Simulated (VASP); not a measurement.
# Si18N24O (a cell with a defect) in VASP: notebook, part 2 of 2

VASP 6.6.1. The steps go on from the part before.

## 4. Single point, PBE

The input, INCAR:

```
SYSTEM = Si18N24O
  ALGO = Normal
  EDIFF = 1E-6
  ENCUT = 520
  GGA = PE
  GGA_COMPAT = .False.
  ISIF = 2
  ISMEAR = -1
  ISYM = -1
  LASPH = .True.
  LCHARG = .True.
  LELF = .True.
  LREAL = Auto
  LVHAR = .True.
  LWAVE = .False.
  NBANDS = 126
  NELECT = 200.0
  NELM = 120
  PREC = Accurate
  SIGMA = 0.01
```

The input, KPOINTS:

```
explicit points
1
Reciprocal
  0.25000000   0.25000000   0.25000000 1
```

The input, POSCAR:

```
Si18N24O
1.0
    7.6633883300      0.0000000000      0.0000000000
   -3.8316941700      6.6366889800      0.0000000000
    0.0000000000      0.0000000000      8.7784169900
Si N O
18 24 1
Direct
    0.2266463816      0.8255468979      0.2549843557
    0.4071106161      0.2345745001      0.0839886053
    0.8272798316      0.5952864466      0.0757122840
    0.1733667737      0.4076264547      0.2498278451
    0.5931466501      0.7663842641      0.2506746948
    0.7675618952      0.1741821869      0.0826903075
    0.1948559613      0.8382753835      0.5949373339
    0.3961294252      0.2301873727      0.4184821710
    0.8173442226      0.5795068914      0.4118709562
    0.1701250106      0.4195629791      0.5840025606
    0.5834880511      0.7712073016      0.5848084006
    0.7663716646      0.1726467827      0.4164095878
    0.2414547499      0.8367279251      0.9180525383
    0.4196391350      0.2458551252      0.7511653875
    0.8529354725      0.6441189293      0.7331040445
    0.1736192326      0.4080329827      0.9161027562
    0.5912299826      0.7700149902      0.9153315466
    0.7623023750      0.1843920973      0.7497274289
    0.3322348233      0.6687244217      0.2522011659
    0.6669914129      0.3340144471      0.0810307827
    0.9641922423      0.6647069063      0.2449859698
    0.3016256243      0.9737471531      0.0896436112
    0.6692060510      0.7003293380      0.0821047805
    0.3313352316      0.3056991229      0.2486602086
    0.0297980432      0.3317075739      0.0837534832
    0.7001288710      0.0279310964      0.2488088687
    0.3267396218      0.6790149446      0.5844356683
    0.6531276709      0.3209478411      0.4067133065
    0.9636064865      0.6011267082      0.5631498259
    0.2816591581      0.9699976930      0.4186020104
    0.6689618506      0.6990613865      0.4181367784
    0.3310993465      0.3095022241      0.5845027647
    0.0295550819      0.3210775744      0.4129007547
    0.7016663677      0.0349758744      0.5830849692
    0.3321169316      0.6687420509      0.9237439973
    0.6784268332      0.3569239130      0.7517365611
    0.9768640172      0.6792364406      0.9151329914
    0.3501284631      0.9888637270      0.7594638085
    0.6467379770      0.6888935151      0.7499303129
    0.3293013660      0.3020928065      0.9190219614
    0.0294373881      0.3310718653      0.7524636854
    0.7055291072      0.0330155595      0.9170606738
    0.0157915320     -0.1068635282      0.6724890156
```

Potentials or basis: VASP PAW PBE potentials, release 64 (Si, N, O).

The run is started by

```bash
$ cat potpaw_PBE.64/Si/POTCAR potpaw_PBE.64/N/POTCAR potpaw_PBE.64/O/POTCAR > POTCAR
$ mpirun -np 1 vasp_std > vasp.out
```

OUTCAR:

```text
SYSTEM = Si18N24O
   EDIFF = 1E-6
   ENCUT = 520
   GGA = PE
   ISIF = 2
   ISMEAR = -1
   ISYM = -1
   LASPH = .True.
   LREAL = Auto
   NELECT = 200.0
   NELM = 120
   PREC = Accurate

 ion  position               nearest neighbor table
   1  0.227  0.826  0.255-  30 1.73  19 1.75  22 1.75  21 1.76  13 2.96   7 3.00   4 3.02   8 3.06
                             5 3.06   9 3.06   3 3.09   2 3.11
   2  0.407  0.235  0.084-  40 1.74  20 1.74  22 1.74  24 1.74  14 2.92   8 2.94   3 3.02   6 3.02
                            13 3.03   4 3.08  16 3.09   1 3.11
   3  0.827  0.595  0.076-  37 1.73  21 1.74  20 1.75  23 1.76   9 2.95   2 3.02   6 3.02  15 3.02
                            17 3.08  13 3.09   1 3.09   5 3.11
   4  0.173  0.408  0.250-  33 1.72  24 1.74  25 1.74  19 1.75  16 2.93  10 2.94   5 3.01   1 3.02
                             8 3.05   6 3.08   2 3.08  12 3.08
   5  0.593  0.766  0.251-  26 1.75  19 1.75  31 1.75  23 1.76  11 2.93  17 2.94   4 3.01   1 3.06
                            12 3.07   9 3.08   6 3.09   3 3.11
   6  0.768  0.174  0.083-  42 1.73  20 1.74  25 1.75  26 1.75  18 2.92  12 2.93   2 3.02   3 3.02
                            17 3.06  16 3.08   4 3.08   5 3.09
   7  0.195  0.838  0.595-  43 1.76  30 1.78  29 1.82  38 1.86  27 1.94  15 2.58  13 2.86   1 3.00
                             9 3.02   8 3.03  14 3.04  10 3.12
   8  0.396  0.230  0.418-  30 1.73  28 1.73  32 1.74  24 1.76  14 2.92   2 2.94   9 2.99   7 3.03
                             4 3.05   1 3.06  12 3.08  10 3.12
   9  0.817  0.580  0.412-  29 1.69  28 1.74  21 1.76  31 1.78  15 2.85  12 2.94   3 2.95   8 2.99
[... 41 lines left out ...]
  41  0.029  0.331  0.752-  16 1.73  10 1.75  18 1.78
  42  0.706  0.033  0.917-   6 1.73  17 1.75  18 1.79
  43  0.016  0.893  0.672-   7 1.76  15 1.76

IMPORTANT INFORMATION: All symmetrisations will be switched off!
NOSYMM: (Re-)initialisation of all symmetry stuff for point group C_1.

----------------------------------------------------------------------------------------

                                     Primitive cell

  volume of cell :     446.4661

  direct lattice vectors                    reciprocal lattice vectors
[... 155 lines left out ...]
   IVDW    =     0    specifies the selected vdW correction
   LEPSILON=     F    determine dielectric tensor
   LRPA    =     F    only Hartree local field effects (RPA)
 non-spin polarized calculation
  energy-cutoff  :      520.00
  volume of cell :      446.47
 maximum number of plane-waves:     12026
 NGX is ok and might be reduce to    56
   NGX = 29   NGY = 29   NGZ = 33

 number of electron     199.9999999 magnetization

 Free energy of the ion-electron system (eV)
  ---------------------------------------------------
  ext. energy  EPLUGINS =         0.00000000
  ---------------------------------------------------
  free energy    TOTEN  =      -331.62130381 eV

  energy without entropy =     -331.62130381  energy(sigma->0) =     -331.62130381

 E-fermi :   7.5449     XC(G=0): -10.9199

 val. band max:        7.2793702336   @ k =   0.2500   0.2500   0.2500
 cond. band min:      11.2590745370   @ k =   0.2500   0.2500   0.2500
 fundamental gap:      3.9797043034
 Fermi energy:         7.5449184761

 k-point     1 :       0.2500    0.2500    0.2500
  band No.  band energies     occupation
      1     -11.5118      2.00000
      2     -10.9775      2.00000
      3     -10.5776      2.00000
      4     -10.3651      2.00000
      5     -10.2311      2.00000
      6      -9.9181      2.00000
[... 104 lines left out ...]
    111      12.4594      0.00000
    112      12.5479      0.00000
 [bands above 112 left out]

------------------------ aborting loop because EDIFF is reached ----------------------------------------

  FORCE on cell =-STRESS in cart. coord.  units (eV):
  Direction    XX          YY          ZZ          XY          YZ          ZX
  --------------------------------------------------------------------------------------
  -------------------------------------------------------------------------------------
  Total       20.8500222     21.7425628     21.8062553      5.9439371      3.3548411      2.6466771
  in kB       74.8218770     78.0248262     78.2533915     21.3302665     12.0391003      9.4978003
  external PRESSURE =      77.0333649 kB  Pullay stress =       0.0000000 kB

 VOLUME and BASIS-vectors are now :
 -----------------------------------------------------------------------------
  energy-cutoff  :      520.00
  volume of cell :      446.47
      direct lattice vectors                 reciprocal lattice vectors
     7.663388330  0.000000000  0.000000000     0.130490582  0.075338772  0.000000000
    -3.831694170  6.636688980  0.000000000     0.000000000  0.150677545  0.000000000
     0.000000000  0.000000000  8.778416990     0.000000000  0.000000000  0.113915755

 POSITION                                       TOTAL-FORCE (eV/Angst)
 -----------------------------------------------------------------------------------
     -1.42636      5.47890      2.23836        -0.005961     -0.004194      0.007081
      2.22103      1.55680      0.73729         0.005487     -0.006248      0.001039
      4.05881      3.95073      0.66463         0.000317      0.003957     -0.005143
     -0.23332      2.70529      2.19309        -0.007745     -0.003933      0.001497
      1.60896      5.08625      2.20053        -0.004862      0.008002     -0.000294
      5.21471      1.15599      0.72589         0.004828      0.006445      0.005109
[... 35 lines left out ...]
      5.28024      0.21911      8.05034        -0.001855     -0.007806      0.001702
     -3.30121      5.92747      5.90339        -0.026016      0.061092      0.008258
 -----------------------------------------------------------------------------------
    total drift:                               -0.008608     -0.000371      0.004561

  FREE ENERGIE OF THE ION-ELECTRON SYSTEM (eV)
  ---------------------------------------------------
  free  energy   TOTEN  =      -331.6213038107 eV

  energy  without entropy=     -331.6213038107  energy(sigma->0) =     -331.62130381
```

OSZICAR:

```text
N       E                     dE             d eps       ncg     rms          rms(c)
DAV:   1     0.100333912891E+04    0.10033E+04   -0.10052E+05   252   0.148E+03
DAV:   2    -0.294064775895E+03   -0.12974E+04   -0.12612E+04   314   0.310E+02
DAV:   3    -0.381434505666E+03   -0.87370E+02   -0.86728E+02   296   0.855E+01
DAV:   4    -0.383462026751E+03   -0.20275E+01   -0.20178E+01   312   0.133E+01
DAV:   5    -0.383526735095E+03   -0.64708E-01   -0.64587E-01   312   0.222E+00    0.505E+01
DAV:   6    -0.331900137078E+03    0.51627E+02   -0.21138E+02   288   0.348E+01    0.221E+01
DAV:   7    -0.331780973343E+03    0.11916E+00   -0.93966E+00   320   0.811E+00    0.107E+01
DAV:   8    -0.331620281991E+03    0.16069E+00   -0.59315E-01   304   0.242E+00    0.379E+00
DAV:   9    -0.331613335321E+03    0.69467E-02   -0.12586E-01   312   0.134E+00    0.554E-01
DAV:  10    -0.331618446026E+03   -0.51107E-02   -0.27971E-02   296   0.510E-01    0.439E-01
DAV:  11    -0.331620113078E+03   -0.16671E-02   -0.41233E-03   280   0.217E-01    0.226E-01
DAV:  12    -0.331621149671E+03   -0.10366E-02   -0.15531E-03   296   0.132E-01    0.482E-02
DAV:  13    -0.331621258254E+03   -0.10858E-03   -0.32336E-04   312   0.584E-02    0.215E-02
DAV:  14    -0.331621285001E+03   -0.26748E-04   -0.50080E-05   296   0.241E-02    0.121E-02
DAV:  15    -0.331621296965E+03   -0.11964E-04   -0.13213E-05   304   0.122E-02    0.625E-03
DAV:  16    -0.331621303188E+03   -0.62234E-05   -0.64961E-06   272   0.707E-03    0.266E-03
DAV:  17    -0.331621303811E+03   -0.62239E-06   -0.10143E-06   224   0.336E-03
   1 F= -.33162130E+03 E0= -.33162130E+03  d E =-.161661E-11
```

stdout:

```text
POSCAR found type information on POSCAR SiN O
 POSCAR found :  3 types and      43 ions
 scaLAPACK will be used
 LDA part: xc-table for (Slater+PW92), standard interpolation
 POSCAR, INCAR and KPOINTS ok, starting setup
 FFT: planning ... GRIDC
 FFT: planning ... GRID_SOFT
 FFT: planning ... GRID
 WAVECAR not read
 entering main loop
 the old and the new charge density differ
 old charge density:   198.00000 new  200.00000
    0.505E+01
```

It took 3.3 min on 1 thread of Intel Xeon Platinum 8259CL at 2.50GHz (Skylake/Cascade Lake), shared host; peak memory 0.54 GiB.

Results:

* Free energy: -331.6213 eV
* Largest force: 0.096 eV/Å

Forces in eV/Å, atoms in the order of the input:
```
Si  -0.006 -0.004  0.007
Si   0.005 -0.006  0.001
Si   0.000  0.004 -0.005
Si  -0.008 -0.004  0.001
Si  -0.005  0.008  0.000
Si   0.005  0.006  0.005
Si   0.080 -0.006 -0.046
Si   0.013 -0.002 -0.004
Si   0.003  0.000  0.000
Si  -0.010 -0.022  0.003
Si   0.006  0.012  0.000
Si   0.007  0.011  0.003
Si  -0.001 -0.008  0.004
Si  -0.008 -0.004  0.000
Si  -0.027 -0.085  0.036
Si  -0.007 -0.002 -0.004
Si  -0.002  0.005  0.001
Si   0.022 -0.005 -0.006
N   -0.002 -0.001 -0.002
N   -0.002  0.004  0.001
N   -0.001  0.003  0.001
N    0.000  0.011  0.000
N    0.003 -0.004  0.000
N    0.000  0.003 -0.003
N    0.001 -0.003  0.003
N    0.002 -0.001 -0.005
N    0.002  0.009 -0.001
N   -0.005  0.001 -0.001
N   -0.011  0.020  0.011
N   -0.006 -0.007  0.008
N    0.003 -0.004  0.000
N    0.002 -0.007  0.001
N   -0.011  0.000 -0.003
N    0.000 -0.002 -0.001
N    0.001 -0.002  0.001
N    0.000  0.006  0.001
N   -0.008  0.012 -0.020
N   -0.027 -0.002 -0.002
N    0.015  0.010 -0.004
N    0.002  0.003  0.005
N    0.003  0.001  0.003
N   -0.002 -0.008  0.002
O   -0.026  0.061  0.008
```

Levels at points of the mesh, in eV from the Fermi level:
```
           k point  band 98  band 99  band 100  band 101  band 102  band 103
(0.25, 0.25, 0.25)    -1.10    -0.83     -0.27      3.71      3.93      4.03
```

Caveat: the cell carries a net charge on a neutralising background, which shifts energy and pressure; the cell is charged against a uniform background, so pressure and absolute levels hang on convention.
